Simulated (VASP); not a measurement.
# LaTe (Fm-3m) in VASP: notebook, part 2 of 2

VASP 6.6.1. The steps go on from the part before.

### 3 Relaxation of cell and atoms, PBEsol (cell and atoms relaxed by PAW)

File INCAR:

```
SYSTEM = LaTe
PREC = Accurate
ENCUT = 600
EDIFF = 1E-6
ISMEAR = -1
SIGMA = 0.1
LREAL = .FALSE.
LASPH = .TRUE.
NELM = 100
ALGO = Normal
ISIF = 3
LWAVE = .FALSE.
LCHARG = .FALSE.
GGA = PS
IBRION = 2
NSW = 100
EDIFFG = -0.002
```

File KPOINTS:

```
regular mesh
0
G
  10 10 10
  0 0 0
```

File POSCAR:

```
LaTe
1.0
    0.0000000000      3.2180000000      3.2180000000
    3.2180000000      0.0000000000      3.2180000000
    3.2180000000      3.2180000000      0.0000000000
La Te
1 1
Direct
    0.0000000000      0.0000000000      0.0000000000
    0.5000000000      0.5000000000      0.5000000000
```

Potentials or basis: VASP PAW PBE potentials, release 64 (La, Te).

Command:

```
> cat potpaw_PBE.64/La/POTCAR potpaw_PBE.64/Te/POTCAR > POTCAR
> mpirun -np 1 vasp_std > vasp.out
```

OUTCAR:

```text
SYSTEM = LaTe
   PREC = Accurate
   ENCUT = 600
   EDIFF = 1E-6
   ISMEAR = -1
   LREAL = .FALSE.
   LASPH = .TRUE.
   NELM = 100
   ISIF = 3
   GGA = PS
   IBRION = 2
   NSW = 100
   EDIFFG = -0.002

 ion  position               nearest neighbor table
   1  0.000  0.000  0.000-   2 3.22   2 3.22   2 3.22   2 3.22   2 3.22   2 3.22
   2  0.500  0.500  0.500-   1 3.22   1 3.22   1 3.22   1 3.22   1 3.22   1 3.22

  LATTYP: Found a face centered cubic cell.
 ALAT       =     6.4360000000

  Lattice vectors:

 A1 = (   0.0000000000,   3.2180000000,   3.2180000000)
 A2 = (   3.2180000000,   0.0000000000,   3.2180000000)
 A3 = (   3.2180000000,   3.2180000000,   0.0000000000)

Analysis of symmetry for initial positions (statically):
=====================================================================
 Subroutine PRICEL returns:
[... 269 lines left out ...]
      6       6.1457      2.00000
      7       6.1457      2.00000
      8       6.1457      2.00000
      9       8.3783      1.19373
     10       8.3783      1.19373
     11       8.3783      1.19373
     12       9.0738      0.00282
[... 331 lines left out ...]
 k-point    24 :       0.4000    0.3000    0.0000
  band No.  band energies     occupation
      1     -24.9047      2.00000
      2      -8.9118      2.00000
      3      -8.7098      2.00000
      4      -8.6977      2.00000
      5      -3.3966      2.00000
      6       4.1735      2.00000
      7       5.4060      2.00000
      8       5.5516      2.00000
      9       7.2518      1.99998
     10       9.7186      0.00000
     11       9.7826      0.00000
     12       9.8501      0.00000

 [... further k-points ...]

------------------------ aborting loop because EDIFF is reached ----------------------------------------

  FORCE on cell =-STRESS in cart. coord.  units (eV):
  Direction    XX          YY          ZZ          XY          YZ          ZX
  --------------------------------------------------------------------------------------
  -------------------------------------------------------------------------------------
  Total       -0.0005787     -0.0005787     -0.0005787      0.0000000     -0.0000000      0.0000000
  in kB       -0.0141989     -0.0141989     -0.0141989      0.0000000     -0.0000000      0.0000000
  external PRESSURE =      -0.0141989 kB  Pullay stress =       0.0000000 kB
[... 17 lines left out ...]
  FREE ENERGIE OF THE ION-ELECTRON SYSTEM (eV)
  ---------------------------------------------------
  free  energy   TOTEN  =       -12.0943667132 eV

  energy  without entropy=      -12.0484531330  energy(sigma->0) =      -12.07140992

 reached required accuracy - stopping structural energy minimisation
```

CONTCAR:

```text
LaTe
   1.00000000000000
     0.0000000000000000    3.1960942675227630    3.1960942675227630
     3.1960942675227630    0.0000000000000000    3.1960942675227630
     3.1960942675227630    3.1960942675227630   -0.0000000000000000
  La              Te
     1     1
Direct
     0.0000000000000000    0.0000000000000000    0.0000000000000000
     0.5000000000000000    0.5000000000000000    0.5000000000000000

  0.00000000E+00  0.00000000E+00  0.00000000E+00
  0.00000000E+00  0.00000000E+00  0.00000000E+00
```

It took 96 s on 1 thread of Intel Xeon Platinum 8375C at 2.90GHz (Ice Lake), shared host; peak memory 0.26 GiB.

Results:

- Free energy: -12.0944 eV
- Relaxed volume: 32.65 Å³/atom
- Relaxed cell: a = 4.520 Å, b = 4.520 Å, c = 4.520 Å, α = 60.00°, β = 60.00°, γ = 60.00°
- Space group after relaxing (to 0.05 Å): Fm-3m (No. 225)
- Energy gained by relaxing: 2.6 meV/atom
- Ionic steps: 3
- Pressure after relaxing: 0.0 GPa
- Band gap on the k mesh: none (metal or under the smearing width)

The path:
```tsv
step	energy change (eV)	largest force (eV/Å)	pressure (GPa)	volume (Å³)
1	0.0000	0.0000	-1.21	66.65
2	-0.0019	0.0000	1.04	64.25
3	-0.0052	0.0000	0.00	65.30
```

Final structure:
```
La Te
1.0
     0.00000    3.19609    3.19609
     3.19609    0.00000    3.19609
     3.19609    3.19609    0.00000
La Te
1 1
Direct
  0.00000 0.00000 0.00000
  0.50000 0.50000 0.50000
```

Levels at points of the mesh, in eV from the Fermi level:
| k point | band 6 | band 7 | band 8 | band 9 | band 10 | band 11 | band 12 |
| --- | --- | --- | --- | --- | --- | --- | --- |
| (0.00, 0.00, 0.00) | -2.27 | -2.27 | -2.27 | -0.04 | -0.04 | -0.04 | 0.66 |
| (0.50, 0.00, 0.00) | -5.31 | -3.93 | -3.93 | 0.87 | 1.30 | 1.30 | 1.54 |
| (0.50, 0.50, 0.00) | -3.64 | -2.68 | -2.68 | -1.68 | 1.41 | 1.41 | 1.50 |

Caveat: the PAW data sets were made with another functional, which shifts forces and pressure a little. Spin-orbit coupling is left out, which matters for the levels of La, Te.
